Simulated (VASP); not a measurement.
**LaSi2Ir2: input slips in a relaxation and what they do**

Some relaxations of LaSi2Ir2 get a fault in the input on purpose. Which of them show, and how? The starting structure is a computed structure from the Materials Project. The first relaxation on each setting starts from this cell expanded by 3 % in volume.

Method: Kohn-Sham DFT with plane waves and PAW; PBEsol, in VASP 6.6.1.

**1. The starting structure**

It takes space group I4/mmm (No. 139, tetragonal). Conventional cell: a = 4.130 Å, b = 4.130 Å, c = 10.347 Å, α = 90.00°, β = 90.00°, γ = 90.00°. Ir has 4 Si at 2.41 Å and 4 Ir at 2.92 Å and 4 La at 3.31 Å nearest. Nearest to La lie 10 Si at 3.21 to 3.84 Å and 8 Ir at 3.31 Å. Si has 4 Ir at 2.41 Å and 5 Si at 2.67 to 3.85 Å and 5 La at 3.21 to 3.84 Å nearest. Farther neighbours are not listed.

Structure file:

```cif
data_structure
_symmetry_space_group_name_H-M 'I4/mmm'
_symmetry_Int_Tables_number 139
_cell_length_a 4.1299
_cell_length_b 4.1299
_cell_length_c 10.3472
_cell_angle_alpha 90.000
_cell_angle_beta 90.000
_cell_angle_gamma 90.000
_cell_volume 176.48
loop_
_atom_site_label
_atom_site_type_symbol
_atom_site_symmetry_multiplicity
_atom_site_Wyckoff_symbol
_atom_site_fract_x
_atom_site_fract_y
_atom_site_fract_z
_atom_site_occupancy
Ir1 Ir 4 d 0.50000 0.00000 0.75000 1
La1 La 2 a 0.00000 0.00000 0.00000 1
Si1 Si 4 e 0.50000 0.50000 0.87096 1
```

**2. Reference relaxation**

This run starts from the cell of an earlier relaxation, which isn't shown; the restart sets up the plane waves anew.

File INCAR:

```
SYSTEM = LaSi2Ir2
PREC = Accurate
ENCUT = 450
EDIFF = 1E-06
NELM = 100
ISMEAR = 1
SIGMA = 0.15
LREAL = .FALSE.
ALGO = Normal
GGA = PS
NBANDS = 24
LASPH = .TRUE.
LORBIT = 11
LWAVE = .FALSE.
LCHARG = .FALSE.
KPAR = 8
IBRION = 2
NSW = 50
ISIF = 3
EDIFFG = -0.006
```

File POSCAR:

```
LaSi2Ir2
1.0
    0.0000000000     -4.1003947888      0.0000000000
   -4.1003947888      0.0000000000      0.0000000000
    2.0501973944     -2.0501973944     -5.1316792326
Ir La Si
2 1 2
Direct
    0.7500000000      0.7500000000      0.5000000000
    0.2500000000      0.2500000000      0.5000000000
    0.0000000000      0.0000000000      0.0000000000
    0.3734145332      0.6265854668      0.2531709336
    0.6265854668      0.3734145332      0.7468290664
```

File KPOINTS:

```
Automatic mesh
0
Gamma
8 8 8
0 0 0
```

The projector-augmented-wave data sets are Ir, La and Si (PBE family, release 64).

Command:

```console
> mpirun -np 8 vasp_std
```

The log of the run:

```text
[banner, memory and clock lines left out]
running    8 mpi-ranks, on    1 nodes
 distrk:  each k-point on    1 cores,    8 groups
 distr:  one band on    1 cores,    1 groups

 POSCAR found type information on POSCAR IrLaSi
 POSCAR found :  3 types and       5 ions
|                                                                             |
|           W    W    AA    RRRRR   N    N  II  N    N   GGGG   !!!           |
|           W    W   A  A   R    R  NN   N  II  NN   N  G    G  !!!           |
|           W    W  A    A  R    R  N N  N  II  N N  N  G       !!!           |
|           W WW W  AAAAAA  RRRRR   N  N N  II  N  N N  G  GGG   !            |
|           WW  WW  A    A  R   R   N   NN  II  N   NN  G    G                |
|           W    W  A    A  R    R  N    N  II  N    N   GGGG   !!!           |
|                                                                             |
|     For optimal performance we recommend to set                             |
|       NCORE = 2 up to number-of-cores-per-socket                            |
|     NCORE specifies how many cores store one orbital (NPAR=cpu/NCORE).      |
|     This setting can greatly improve the performance of VASP for DFT.       |
|     The default, NCORE=1 might be grossly inefficient on modern             |
|     multi-core architectures or massively parallel machines. Do your        |
|     Unfortunately you need to use the default for GW and RPA                |
|     calculations (for HF NCORE is supported but not extensively tested      |
|     yet).                                                                   |
|                                                                             |

|                                                                             |
|               ----> ADVICE to this user running VASP <----                  |
|                                                                             |
|     You enforced a specific xc type in the INCAR file but a different       |
|     [... a line on the potential file left out ...]
|     I HOPE YOU KNOW WHAT YOU ARE DOING!                                     |
|                                                                             |

 LDA part: xc-table for (Slater+PW92), standard interpolation
 POSCAR, INCAR and KPOINTS ok, starting setup
 FFT: planning ... GRIDC
 FFT: planning ... GRID_SOFT
 FFT: planning ... GRID
 WAVECAR not read
 entering main loop
       N       E                     dE             d eps       ncg     rms          rms(c)
DAV:   1     0.268146251365E+03    0.26815E+03   -0.13119E+04  2896   0.179E+03
DAV:   2     0.146254043311E+02   -0.25352E+03   -0.23660E+03  3288   0.343E+02
DAV:   3    -0.379895402116E+02   -0.52615E+02   -0.50957E+02  4504   0.138E+02
DAV:   4    -0.441281851879E+02   -0.61386E+01   -0.57400E+01  5024   0.482E+01
DAV:   5    -0.444626265720E+02   -0.33444E+00   -0.33275E+00  4232   0.107E+01    0.227E+01
DAV:   6    -0.425109209630E+02    0.19517E+01   -0.27996E+01  5176   0.415E+01    0.542E+00
DAV:   7    -0.419646700613E+02    0.54625E+00   -0.50620E+00  4616   0.204E+01    0.455E+00
DAV:   8    -0.418983374849E+02    0.66333E-01   -0.43486E-01  4528   0.451E+00    0.116E+00
DAV:   9    -0.418817862053E+02    0.16551E-01   -0.84484E-02  5024   0.273E+00    0.308E-01
DAV:  10    -0.418810510900E+02    0.73512E-03   -0.62826E-03  4264   0.592E-01    0.140E-01
DAV:  11    -0.418812580929E+02   -0.20700E-03   -0.11390E-03  5296   0.215E-01    0.628E-02
DAV:  12    -0.418813381888E+02   -0.80096E-04   -0.26205E-04  4696   0.856E-02    0.238E-02
DAV:  13    -0.418813580627E+02   -0.19874E-04   -0.83007E-05  5200   0.436E-02    0.151E-02
DAV:  14    -0.418813689560E+02   -0.10893E-04   -0.58423E-05  4496   0.379E-02    0.598E-03
DAV:  15    -0.418813697672E+02   -0.81118E-06   -0.70922E-06  4472   0.177E-02
   1 F= -.41881370E+02 E0= -.41881047E+02  d E =-.418814E+02
 curvature:   0.00 expect dE= 0.000E+00 dE for cont linesearch  0.000E+00
 trial: gam= 0.00000 g(F)=  0.545E-06 g(S)=  0.388E-05 ort = 0.000E+00 (trialstep = 0.100E+01)
 search vector abs. value=  0.442E-05
 reached required accuracy - stopping structural energy minimisation
```

Run time: 17 s. Hardware: 8 MPI ranks of Intel Xeon Platinum 8488C (Sapphire Rapids), shared host; peak memory 2.2 GiB.

Lines that name or quote the potential files are left out of all logs, and their timing lines are given in words.

OUTCAR, selected parts (step 2):

```text
ion  position               nearest neighbor table
   1  0.750  0.750  0.500-   4 2.41   5 2.41   4 2.41   5 2.41   2 2.90   2 2.90   2 2.90   2 2.90
                             3 3.28   3 3.28   3 3.28   3 3.28
   2  0.250  0.250  0.500-   4 2.41   5 2.41   4 2.41   5 2.41   1 2.90   1 2.90   1 2.90   1 2.90
                             3 3.28   3 3.28   3 3.28   3 3.28
   3  0.000  0.000  0.000-   5 3.18   5 3.18   4 3.18   4 3.18   5 3.18   5 3.18   4 3.18   4 3.18
                             1 3.28   1 3.28   2 3.28   1 3.28   2 3.28   2 3.28   2 3.28   1 3.28
   4  0.373  0.627  0.253-   2 2.41   1 2.41   2 2.41   1 2.41   5 2.60   3 3.18   3 3.18   3 3.18
                             3 3.18
   5  0.627  0.373  0.747-   2 2.41   1 2.41   2 2.41   1 2.41   4 2.60   3 3.18   3 3.18   3 3.18
                             3 3.18

  LATTYP: Found a body centered tetragonal cell.
 ALAT       =     4.1003947888
 C/A-ratio  =     2.5030171468

 Subroutine GETGRP returns: Found 16 space group operations
 (whereof 16 operations were pure point group operations)

The static configuration has the point symmetry D_4h.

 Found     59 irreducible k-points:

   k-points           NKPTS =     59   k-points in BZ     NKDIM =     59   number of bands    NBANDS=     24

   dimension x,y,z NGX =    28 NGY =   28 NGZ =   42
   dimension x,y,z NGXF=    56 NGYF=   56 NGZF=   84

   ENCUT  =  450.0 eV  33.07 Ry    5.75 a.u.   7.09  7.09 10.19*2*pi/ulx,y,z

   NELECT =      37.0000    total number of electrons

 k-points in reciprocal lattice and weights: Automatic mesh
   0.00000000  0.00000000  0.00000000       0.002
   0.12500000  0.00000000  0.00000000       0.016
   0.25000000  0.00000000  0.00000000       0.016
   0.37500000  0.00000000  0.00000000       0.016
   0.50000000  0.00000000  0.00000000       0.008
   0.12500000  0.12500000  0.00000000       0.008
   0.25000000  0.12500000  0.00000000       0.031
   0.37500000  0.12500000  0.00000000       0.031
   0.50000000  0.12500000  0.00000000       0.031
[...]
-0.12500000  0.12500000  0.37500000       0.008
   0.00000000  0.00000000  0.50000000       0.002

 average (electrostatic) potential at core
       1 -48.5466       2 -48.5466       3 -93.4203       4 -79.3269       5 -79.3269

 E-fermi :   9.8814

 k-point     1 :       0.0000    0.0000    0.0000
  band No.  band energies     occupation
    ...
     15       7.8258      2.00000
     16       8.6500      2.00000
     17       8.6500      2.00000
     18       8.6839      2.00000
     19       9.1014      2.00000
     20      10.4017     -0.00001
     21      11.4483     -0.00000
     22      11.4483     -0.00000
     23      12.5686     -0.00000
     24      12.5793     -0.00000

 k-point     2 :       0.1250    0.0000    0.0000
  band No.  band energies     occupation
    ...
     15       7.9629      2.00000
     16       8.4004      2.00000
     17       8.4903      2.00000
     18       8.5665      2.00000
     19       9.2169      2.00000
     20      10.5642     -0.00000
     21      11.1414     -0.00000
     22      11.4055     -0.00000
     23      12.5909     -0.00000
     24      12.6156     -0.00000

 k-point     3 :       0.2500    0.0000    0.0000
  band No.  band energies     occupation
    ...
     15       7.8213      2.00000
     16       7.9016      2.00000
     17       7.9517      2.00000
     18       8.4752      2.00000
     19       9.5685      2.01197
     20      10.3608     -0.00006
     21      11.3006     -0.00000
     22      11.5541     -0.00000
     23      12.6587     -0.00000
     24      12.6959     -0.00000

  Total        0.0012649      0.0012649     -0.0199707      0.0000000      0.0000000     -0.0000000
  in kB        0.0234887      0.0234887     -0.3708458      0.0000000      0.0000000     -0.0000000
  external PRESSURE =      -0.1079561 kB  Pullay stress =       0.0000000 kB

  energy-cutoff  :      450.00
  volume of cell :       86.28
      direct lattice vectors                 reciprocal lattice vectors
     0.000000000 -4.100394789  0.000000000     0.000000000 -0.243878956  0.097433993
    -4.100394789  0.000000000  0.000000000    -0.243878956  0.000000000 -0.097433993
     2.050197394 -2.050197394 -5.131679233     0.000000000  0.000000000 -0.194867987

 POSITION                                       TOTAL-FORCE (eV/Angst)
 -----------------------------------------------------------------------------------
     -2.05020     -4.10039     -2.56584         0.000000      0.000000      0.000000
      0.00000     -2.05020     -2.56584        -0.000000      0.000000      0.000000
      0.00000      0.00000      0.00000         0.000000     -0.000000      0.000000
     -2.05020     -2.05020     -1.29919        -0.000000      0.000000     -0.002377
      0.00000     -4.10039     -3.83249         0.000000     -0.000000      0.002377
 -----------------------------------------------------------------------------------
    total drift:                                0.000000     -0.000000     -0.000000

  FREE ENERGIE OF THE ION-ELECTRON SYSTEM (eV)
  ---------------------------------------------------
  free  energy   TOTEN  =       -41.8813697672 eV

  energy  without entropy=      -41.8804023686  energy(sigma->0) =      -41.88104730

 reached required accuracy - stopping structural energy minimisation

 total charge
# of ion       s       p       d       f       tot
--------------------------------------------------
    1        0.667   0.707   7.171   0.000   8.544
    2        0.667   0.707   7.171   0.000   8.544
    3        2.039   5.647   0.777   0.153   8.616
    4        0.742   0.900   0.000   0.000   1.641
    5        0.742   0.900   0.000   0.000   1.641
--------------------------------------------------
tot          4.855   8.861  15.118   0.153  28.987

[... 3 further parts left out ...]
```

This run has no spin polarisation. Its electron count is odd, so without a moment it is a metal by construction. The PAW data sets were made with PBE, which is usual practice but a small mismatch for other functionals. The run keeps the 16 symmetry operations of its start, so it cannot find a distortion of lower symmetry.

The reference relaxation ends at 17.256 Å³ an atom.

**3. Relaxation with a leftover external pressure of 100 kbar**

A slip made on purpose: a leftover external pressure of 100 kbar. Against step 2 the input has PSTRESS = 100 (also changed: NELM).

Edit INCAR of step 2 so:

```diff
@@ -4,3 +4,3 @@
 EDIFF = 1E-06
-NELM = 100
+NELM = 60
 ISMEAR = 1
@@ -20 +20,2 @@
 EDIFFG = -0.006
+PSTRESS = 100
```

File POSCAR:

```
LaSi2Ir2
1.0
    0.0000000000     -4.1707512642      0.0000000000
   -4.1707512642      0.0000000000      0.0000000000
    2.0853756321     -2.0853756321     -5.2248381116
Ir La Si
2 1 2
Direct
    0.7500000000      0.7500000000      0.5000000000
    0.2500000000      0.2500000000      0.5000000000
    0.0000000000      0.0000000000      0.0000000000
    0.3709646800      0.6290353200      0.2580706400
    0.6290353200      0.3709646800      0.7419293600
```

KPOINTS is that of step 2.

Command:

```console
> mpirun -np 8 vasp_std
```

The log of the run:

```text
[banner, memory and clock lines left out]
running    8 mpi-ranks, on    1 nodes
[...]
[... a notice as in an earlier step ...]

 [... a notice as in an earlier step ...]

 LDA part: xc-table for (Slater+PW92), standard interpolation
 POSCAR, INCAR and KPOINTS ok, starting setup
[...]
entering main loop
       N       E                     dE             d eps       ncg     rms          rms(c)
DAV:   1     0.266123740469E+03    0.26612E+03   -0.13061E+04  2848   0.174E+03
DAV:   2     0.144998896900E+02   -0.25162E+03   -0.23594E+03  3264   0.339E+02
DAV:   3    -0.378706340399E+02   -0.52371E+02   -0.50782E+02  4544   0.139E+02
DAV:   4    -0.438704706488E+02   -0.59998E+01   -0.57011E+01  5112   0.469E+01
[...]
DAV:  14    -0.417662829279E+02   -0.10076E-04   -0.41384E-05  4632   0.324E-02    0.670E-03
DAV:  15    -0.417662843309E+02   -0.14029E-05   -0.69578E-06  4320   0.136E-02    0.462E-03
DAV:  16    -0.417662849896E+02   -0.65877E-06   -0.65993E-06  4080   0.141E-02
   1 F= -.36093572E+02 E0= -.36093330E+02  d E =-.360936E+02
[... from here on, the cycles between the ionic steps are left out ...]
   2 F= -.33113039E+02 E0= -.33112046E+02  d E =0.298053E+01
   3 F= -.36581821E+02 E0= -.36581893E+02  d E =-.488250E+00
   4 F= -.36585366E+02 E0= -.36585450E+02  d E =-.491794E+00
   5 F= -.36585603E+02 E0= -.36585691E+02  d E =-.492032E+00
   6 F= -.36637658E+02 E0= -.36637248E+02  d E =-.520549E-01
   7 F= -.36644649E+02 E0= -.36643936E+02  d E =-.590452E-01
   8 F= -.36644660E+02 E0= -.36643963E+02  d E =-.590564E-01
   9 F= -.36646441E+02 E0= -.36645577E+02  d E =-.178101E-02
  10 F= -.36646499E+02 E0= -.36645662E+02  d E =-.183947E-02
  11 F= -.36646042E+02 E0= -.36645165E+02  d E =0.457630E-03
  12 F= -.36646674E+02 E0= -.36645823E+02  d E =-.174738E-03
[...]
reached required accuracy - stopping structural energy minimisation
```

The job ended after 2.4 min (8 MPI ranks; peak memory 2.6 GiB; 19 min of CPU time).

From OUTCAR (step 3):

```text
  Total        5.1164398      5.1164398      5.1246717      0.0000000      0.0000000      0.0000000
  in kB      100.2590218    100.2590218    100.4203301      0.0000000      0.0000000      0.0000000
  external PRESSURE =       0.3127913 kB  Pullay stress =     100.0000000 kB

 POSITION                                       TOTAL-FORCE (eV/Angst)
 -----------------------------------------------------------------------------------
     -2.02098     -4.04197     -2.50230         0.000000      0.000000     -0.000000
      0.00000     -2.02098     -2.50230         0.000000     -0.000000      0.000000
     -0.00000     -0.00000     -0.00000        -0.000000     -0.000000      0.000000
     -2.02098     -2.02098     -1.23508        -0.000000     -0.000000     -0.000308
      0.00000     -4.04197     -3.76951        -0.000000     -0.000000      0.000308
 -----------------------------------------------------------------------------------
    total drift:                               -0.000000     -0.000000     -0.000000

  FREE ENERGIE OF THE ION-ELECTRON SYSTEM (eV)
  ---------------------------------------------------
  free  energy   TOTEN  =       -41.7498954113 eV

  energy  without entropy=      -41.7473433209  energy(sigma->0) =      -41.74904471

[... 2 parts as in an earlier step ...]

[... 2 further parts left out ...]
[key lines of the parts left out:]
E-fermi :  10.5353
```

Logs of long relaxations may skip ionic steps without a mark.

With a leftover external pressure of 100 kbar the cell ends at 16.353 Å³ an atom, -5.24 % from the reference.

**4. Relaxation with a loose energy criterion for the relaxation**

A slip made on purpose: a loose energy criterion for the relaxation. Against step 2 the input has EDIFFG = 0.1 (also changed: NELM).

Edit INCAR of step 3 so:

```diff
@@ -19,3 +19,2 @@
 ISIF = 3
-EDIFFG = -0.006
-PSTRESS = 100
+EDIFFG = 0.1
```

POSCAR is that of step 3.

KPOINTS is that of step 3.

Command:

```console
> mpirun -np 8 vasp_std
```

The log of the run:

```text
[... set-up lines as in an earlier step ...]
 entering main loop
       N       E                     dE             d eps       ncg     rms          rms(c)
[... 16 cycles as in an earlier step ...]
   1 F= -.41766285E+02 E0= -.41766043E+02  d E =-.417663E+02
[...]
N       E                     dE             d eps       ncg     rms          rms(c)
DAV:   1    -0.451972396551E+02   -0.34310E+01   -0.11642E+02  3776   0.116E+02    0.261E+01
DAV:   2    -0.418970311375E+02    0.33002E+01   -0.13943E+01  4136   0.465E+01    0.538E+00
DAV:   3    -0.415215413053E+02    0.37549E+00   -0.11732E+00  4456   0.110E+01    0.260E+00
DAV:   4    -0.414182226450E+02    0.10332E+00   -0.71115E-01  5048   0.661E+00    0.138E+00
[...]
DAV:  11    -0.414214925425E+02   -0.66398E-05   -0.97739E-05  5544   0.700E-02    0.766E-03
DAV:  12    -0.414214957666E+02   -0.32241E-05   -0.26214E-05  4504   0.265E-02    0.489E-03
DAV:  13    -0.414214949265E+02    0.84007E-06   -0.42120E-06  4256   0.187E-02
   2 F= -.41421495E+02 E0= -.41421744E+02  d E =0.344790E+00
 trial-energy change:    0.344790  1 .order    0.396840   -0.599248    1.392927
 step:   0.3358(harm=  0.3008)  dis= 0.00213  next Energy=   -41.868858 (dE=-0.103E+00)
[...]
N       E                     dE             d eps       ncg     rms          rms(c)
DAV:   1    -0.434695821970E+02   -0.20481E+01   -0.48882E+01  3472   0.730E+01    0.870E+00
DAV:   2    -0.420701550709E+02    0.13994E+01   -0.80793E+00  4464   0.352E+01    0.362E+00
DAV:   3    -0.419113940185E+02    0.15876E+00   -0.93257E-01  4752   0.983E+00    0.219E+00
DAV:   4    -0.418726581379E+02    0.38736E-01   -0.15283E-01  4888   0.330E+00    0.594E-01
[...]
DAV:  11    -0.418729194405E+02   -0.40634E-05   -0.10554E-04  3744   0.550E-02    0.972E-03
DAV:  12    -0.418729222084E+02   -0.27678E-05   -0.18531E-05  4840   0.339E-02    0.267E-03
DAV:  13    -0.418729224635E+02   -0.25512E-06   -0.94784E-07  3160   0.738E-03
   3 F= -.41872922E+02 E0= -.41872912E+02  d E =-.106637E+00
[...]
reached required accuracy - stopping structural energy minimisation
```

Run time: 55 s. Hardware: 8 MPI ranks; peak memory 2.5 GiB; 6.8 min of CPU time.

Parts of OUTCAR (step 4):

```text
  Total       -0.2189417     -0.2189417     -0.0576637      0.0000000      0.0000000     -0.0000000
  in kB       -4.0340875     -4.0340875     -1.0624770      0.0000000      0.0000000     -0.0000000
  external PRESSURE =      -3.0435507 kB  Pullay stress =       0.0000000 kB

 POSITION                                       TOTAL-FORCE (eV/Angst)
 -----------------------------------------------------------------------------------
     -2.05251     -4.10502     -2.58008        -0.000000     -0.000000     -0.000000
      0.00000     -2.05251     -2.58008         0.000000      0.000000      0.000000
      0.00000     -0.00000     -0.00000         0.000000      0.000000      0.000000
     -2.05251     -2.05251     -1.33364         0.000000      0.000000      0.349447
      0.00000     -4.10502     -3.82653         0.000000      0.000000     -0.349447
 -----------------------------------------------------------------------------------
    total drift:                               -0.000000     -0.000000     -0.000000

  FREE ENERGIE OF THE ION-ELECTRON SYSTEM (eV)
  ---------------------------------------------------
  free  energy   TOTEN  =       -41.8729224635 eV

  energy  without entropy=      -41.8728913837  energy(sigma->0) =      -41.87291210

[... 2 parts as in an earlier step ...]

[... 2 further parts left out ...]
[key lines of the parts left out:]
E-fermi :   9.8237
```

With a loose energy criterion for the relaxation the cell ends at 17.391 Å³ an atom, +0.78 % from the reference, a by +0.1 % and c by +0.6 %.

(Continued in part 2 of 2.)

[Lines on the potential files, build, host, timing and source positions are cut from VASP's logs without a mark.]

[Logs are printed without paths, hosts, clocks, repeated set-up lines and the standing remarks that a program may print on its own settings, such as how far it seeks lower states.]

[Hosts, paths, dates, database ids (printed as entryN), source tags and the programs' standing remarks are cut or masked in the printed files.]
